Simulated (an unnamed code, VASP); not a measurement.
# Cross-check of Cr2B between VASP and the unnamed code, part 2 of 2

Aim: how closely do two programs agree when they are given the same cell, functional and k mesh? The two relaxations start from unlike cells of this crystal (the structure described is the unnamed code's start), so only their ends are compared.

VASP 6.6.1 and the unnamed code.

So far: Set-up; VASP: relaxation of cell and atoms, PBE with D3(BJ).

## 3. The unnamed code: relaxation of cell and atoms, PBE with D3(BJ)

Level of this step: the unnamed code beside VASP: Kohn-Sham DFT, plane waves, PBE with D3(BJ) (unnamed code).

The unnamed code runs on its default PAW (the set named soft_2) files.

Its own start cell and the same functional, mesh and smearing now go to the unnamed code, which takes its cutoff from its data sets.

input.yaml reads:

```yaml
crystal:
  lattice:
    - [-2.5925, 2.5925, 2.158]
    - [2.5925, -2.5925, 2.158]
    - [2.5925, 2.5925, -2.158]
  atoms:
    - { symbol: Cr, position: [0.667, 0.167, 0.834] }
    - { symbol: Cr, position: [0.167, 0.333, 0.5] }
    - { symbol: Cr, position: [0.333, 0.833, 0.166] }
    - { symbol: Cr, position: [0.833, 0.667, 0.5] }
    - { symbol: B, position: [0.25, 0.25, 0.0] }
    - { symbol: B, position: [0.75, 0.75, 0.0] }
kpoints:
  mp_grid: { grid: [10, 10, 10] }
hamiltonian:
  xc: pbe
  dispersion: d3bj
scf:
  occupations: { method: gaussian, width: 0.1 }
output:
  forces: true
  stress: true
  eigenvalues: true
relax:
  adjacent_minimum: "off"
  f_tol: 0.005
  max_steps: 60
  cell: { stress_tol: 0.03 }
```

Started as:

```
dft run input.yaml --threads 3 --pin off --max-ram 7680MiB --backend cpu --events-out ev --progress --plain --runs-dir out
```

Numbers of over 12 decimals in the logs are rounded to 6 here.

The log of the run:

```text
Engine: dft, x86_64-unknown-linux-gnu
Pseudopotentials: kind: paw
Pseudopotential: Cr, paw, valence charge 14, recommended cutoff 420 eV (normal), Cr.paw
Pseudopotential: B, paw, valence charge 3, recommended cutoff 420 eV (normal), B.paw
Functional definition: PBE
  parameter kappa = 0.804
  parameter beta = 0.066725
  exchange = pbe_x(kappa = kappa, mu = beta*pi^2/3)
  correlation = pbe_c(beta = beta)
Crystal: 6 atoms, lattice volume = 58.016 Å³
Basis set: ecut = 420 eV, 1135 PW (Γ), exchange–correlation on 60×60×60 points (8 copies of the dense FFT grid, shifted against one another)
Bands: 38, of which v1, the nominal top of the filled ones, is band 31 counted from 1 (30 counted from 0)
Symmetry: 16 space group operations
Space group: I4/mcm (ITA 140), of the structure as read, at distance tolerance 3.9e-5 Å
k-points: 102 of 1000
Non-local potential: Cr, projectors of the file, l = 0: 3, l = 1: 2, l = 2: 3, l = 3: 1
Non-local potential: B, projectors of the file, l = 0: 2, l = 1: 2, l = 2: 1
PAW form: soft (Blöchl's): semilocal exchange-correlation on the pseudo side does not see the compensation charge
PAW one-centre angular grid: Cr, 590 points (default); XC on 64 Gauss nodes
PAW one-centre angular grid: B, 110 points (default); XC on 64 Gauss nodes
Initial density: superposition of atomic densities (neutral atoms: chi_scale 0, normalization atom), corrected by the library's trained network
Initial wavefunctions: pseudopotential atomic-orbital guess
Functional: x = pbe(κ = 0.804, μ = 0.219515), c = pbe(β = 0.066725)
SCF iter   1: F=—  HF=-13827.557085 eV  |F-HF|=—  |Δ(HF+E_count)|=         —  Δρ=6.40e-3  dr2=1.33e-2  ethr=1.77e-3  ⟨swp⟩=5.2  Hψ=12651  notcnv=0
preconditioner: auto → Kerker (q_TF=auto, 2.759 Å⁻¹)  [metal: Δε(μ)=0.007 eV  Ē_g=4.418 eV  σ=0.100 eV  W_gap=0.04  n_scr=16 (ndim 8)  ℏωp=26.7 eV  f_vac=0.000  D(μ)=5.17/eV (n_scr^D=70)]
SCF iter   2: F=—  HF=-13827.555001 eV  |F-HF|=—  |Δ(HF+E_count)|=   2.08e-3  Δρ=2.95e-3  dr2=2.38e-3  ethr=2.14e-5  ⟨swp⟩=1.9  Hψ=5369  notcnv=0
SCF iter   3: F=—  HF=-13827.554822 eV  |F-HF|=—  |Δ(HF+E_count)|=   1.79e-4  Δρ=8.68e-4  dr2=2.84e-4  ethr=3.84e-6  ⟨swp⟩=2.5  Hψ=5185  notcnv=0
SCF iter   4: F=—  HF=-13827.554796 eV  |F-HF|=—  |Δ(HF+E_count)|=   2.60e-5  Δρ=2.54e-4  dr2=2.92e-5  ethr=4.58e-7  ⟨swp⟩=2.0  Hψ=5274  notcnv=0
SCF iter   5: F=—  HF=-13827.554810 eV  |F-HF|=—  |Δ(HF+E_count)|=   1.45e-5  Δρ=5.92e-5  dr2=1.40e-6  ethr=4.71e-8  ⟨swp⟩=2.0  Hψ=5047  notcnv=0
SCF iter   6: F=-13827.554810 eV  HF=-13827.554810 eV  |F-HF|=1.88e-8  |Δ(HF+E_count)|=   1.76e-7  Δρ=1.43e-5  dr2=7.27e-8  ethr=1.61e-10  ⟨swp⟩=5.9  Hψ=14971  notcnv=0
SCF 1 converged in 6 iterations: F = -13827.554810 eV  dr2 = 7.27e-8
  greatest PAW one-centre occupation: 1.000 electrons in one spin orbital (limit 2), on the Cr atom at site 3 (counted from 0), in its partial waves of l = 0
relax step   1: F+E_penalty+E_count = -13827.55481014 eV  Δ(F+E_penalty+E_count) = +0.000e0 eV  max|allowed force component| = 4.205e-2 eV/Å  Δτ_max = 0.0000 Å  P = -15.043 GPa  Ω = 58.016 Å³  (6 SCF iters, dr2 threshold 1.00e-7 eV, accepted)
[...]
relax step   4: F+E_penalty+E_count = -13827.71109194 eV  Δ(F+E_penalty+E_count) = -1.885e-5 eV  max|allowed force component| = 2.004e-3 eV/Å  Δτ_max = 0.0001 Å  P = +0.006 GPa  Ω = 54.924 Å³  energy of the carried Pulay correction = +2.778e-3 eV  (6 SCF iters, dr2 threshold 5.40e-7 eV, accepted)
[...]
relax step   5: F+E_penalty+E_count = -13827.71109275 eV  Δ(F+E_penalty+E_count) = -8.106e-7 eV  max|allowed force component| = 9.819e-4 eV/Å  Δτ_max = 0.0001 Å  P = -0.001 GPa  Ω = 54.925 Å³  energy of the carried Pulay correction = +2.777e-3 eV  (6 SCF iters, dr2 threshold 4.40e-9 eV, accepted)
[...]
relax step   6: F+E_penalty+E_count = -13827.70861759 eV  Δ(F+E_penalty+E_count) = +2.475e-3 eV  max|allowed force component| = 1.154e-3 eV/Å  Δτ_max = 0.0000 Å  P = -0.018 GPa  Ω = 54.925 Å³  stress off target by 2.14e-2 GPa  SCF on the basis re-selected at this cell (its energy is not comparable with the rows above)  (6 SCF iters)
basis re-selected at this cell: Δ(F+E_penalty+E_count) = +2.475e-3 eV, ΔP = -0.017 GPa vs the last step (what re-selecting the basis moved, of the pressure what is left beyond the Pulay correction that the steps carried, after the strain that the cell walked since its last selection, with what the two solves' SCF thresholds leave and, on support functions, any second-order correction that the steps lacked; it is no m [...]
SCF converged after 6 iterations
Free energy (F): -13827.708618 eV
Harris-Foulkes:  -13827.708618 eV  (|F-HF|=3.64e-12)
Internal energy: -13827.683800 eV  (E = F + TS)
E sigma→0 (E₀):  -13827.696209 eV
Entropy (-TS):   -0.024818 eV (-4.136 meV/atom)
Fermi energy:    19.094708 eV
--- Per-component energies (eV) ---
  E_band       = -525.182069
  E_kinetic    = 1477.919051
  E_local      = -4957.422127  (includes V_loc(G=0)·N_el)
  E_nonlocal   = 334.587636
  E_hartree    = 2188.658934
  E_xc         = -629.596957
  E_vxc        = -798.048584  (∫ρ·V_xc dr)
  E_paw        = -4935.037076  (= ΣΔE_a)
  E_vpaw       = -959.537576  (= ΣTr[D̂ρ^β])
  E_aug_tail   = 0.001599  (compensation charges beyond the density's cutoff)
  E_ewald      = -7304.158478
  E_disp       = -2.636381  (pairwise vdW)
  E_smearing   = -0.024818  (= −TS)
  E_closure    = 0.000000  (closes the sum)
  Σ components = -13827.708618   (vs F -13827.708618, Δ=0.00e0)
--- Forces (eV/Å), atoms counted from 1 ---
  atom   1  Cr    -0.00115362    -0.00115362     0.00000000
  atom   2  Cr     0.00115362    -0.00115362     0.00000000
  atom   3  Cr     0.00115362     0.00115362     0.00000000
  atom   4  Cr    -0.00115362     0.00115362     0.00000000
  atom   5  B      0.00000000     0.00000000     0.00000000
  atom   6  B      0.00000000     0.00000000     0.00000000
  max |Σ_I F_I| component: 2.78e-17 eV/Å
--- Stress (GPa, compression-positive) ---
       -0.021405       0.000000       0.000000
        0.000000      -0.021405       0.000000
        0.000000       0.000000      -0.012276
  P = ⅓ Tr σ = -0.0184 GPa (-0.184 kbar)
--- Band table (eV; the first three rows and the last of 102) ---
  k-point 0: bands = [... 27 lower, 17.0839, 18.3668, 18.6568, 18.9775, 19.3478, 19.3478, 19.8515, 20.4140, ... 3 higher]
  k-point 1: bands = [... 27 lower, 17.0418, 18.4121, 18.6548, 18.9755, 19.1830, 19.2774, 19.9950, 20.4159, ... 3 higher]
  k-point 2: bands = [... 27 lower, 16.9072, 18.5250, 18.7373, 18.9302, 18.9682, 19.0851, 20.2054, 20.4133, ... 3 higher]
  k-point 101: bands = [... 27 lower, 17.8539, 17.8539, 17.9583, 18.5613, 19.0010, 19.3936, 19.3936, 20.2022, ... 3 higher]
--- Relaxed structure (5 steps of the walk, 5 accepted, 1 SCFs on fresh bases) ---
  F+E_penalty+E_count = -13827.70861759 eV   max|allowed force component| = 1.154e-3 eV/Å   (the final SCF, on the basis selected at the relaxed cell)
  cell:  # Å, volume = 54.9245 Å³
    - [-2.545754, 2.545754, 2.118719]
    - [2.545754, -2.545754, 2.118719]
    - [2.545754, 2.545754, -2.118719]
  atoms:
    - { symbol: Cr, position: [0.665566, 0.165566, 0.831132] }
    - { symbol: Cr, position: [0.165566, 0.334434, 0.5] }
    - { symbol: Cr, position: [0.334434, 0.834434, 0.168868] }
    - { symbol: Cr, position: [0.834434, 0.665566, 0.5] }
    - { symbol: B, position: [0.25, 0.25, 0] }
    - { symbol: B, position: [0.750000, 0.750000, 0] }
```

Elapsed: 23 s, on 3 threads of Intel Xeon at 2.30GHz, shared host; peak memory 0.55 GiB.

## 4. Comparison

Known differences besides the potentials themselves: the data sets hold 62 valence electrons in the unnamed code (on its default PAW (the set named soft_2) files) and 54 in VASP; the cutoff is 420 eV in the unnamed code and 500 eV in VASP; the unnamed code adds a Pulay correction to the stress that steers its cell, VASP none. Total energies have different zeros and are not compared.

Compared:

```
                                         quantity  unnamed  VASP  difference
                                      volume (Å³)   54.92  54.84     +0.15 %
edge a after relaxation, in the typed setting (Å)   4.177  4.175     +0.05 %
```

## 5. What came out

| Quantity | Value |
| --- | --- |
| difference in volume (relaxation of cell and atoms, PBE with D3(BJ)) | 0.15 % |

**Reading.** The difference in volume is 0.15 % (relaxation of cell and atoms, PBE with D3(BJ)), within the 1.2 % picked in this series as the mark of a large difference, as far as the stopping tolerances let one tell. The data sets hold unlike numbers of valence electrons (62 in the unnamed code and 54 in VASP), so part of the differences may come from the potentials. How closely two codes agree says nothing of how well the functional describes the real material.

[Lines on the potential files, build, host, timing and source positions are cut from VASP's logs without a mark.]

[Logs are printed without paths, hosts, clocks, repeated set-up lines and the standing remarks that a program may print on its own settings, such as how far it seeks lower states.]

[Hosts, paths, dates, database ids (printed as entryN), source tags and the programs' standing remarks are cut or masked in the printed files.]

[VASP runs that did not converge can be left out without a line of their own.]
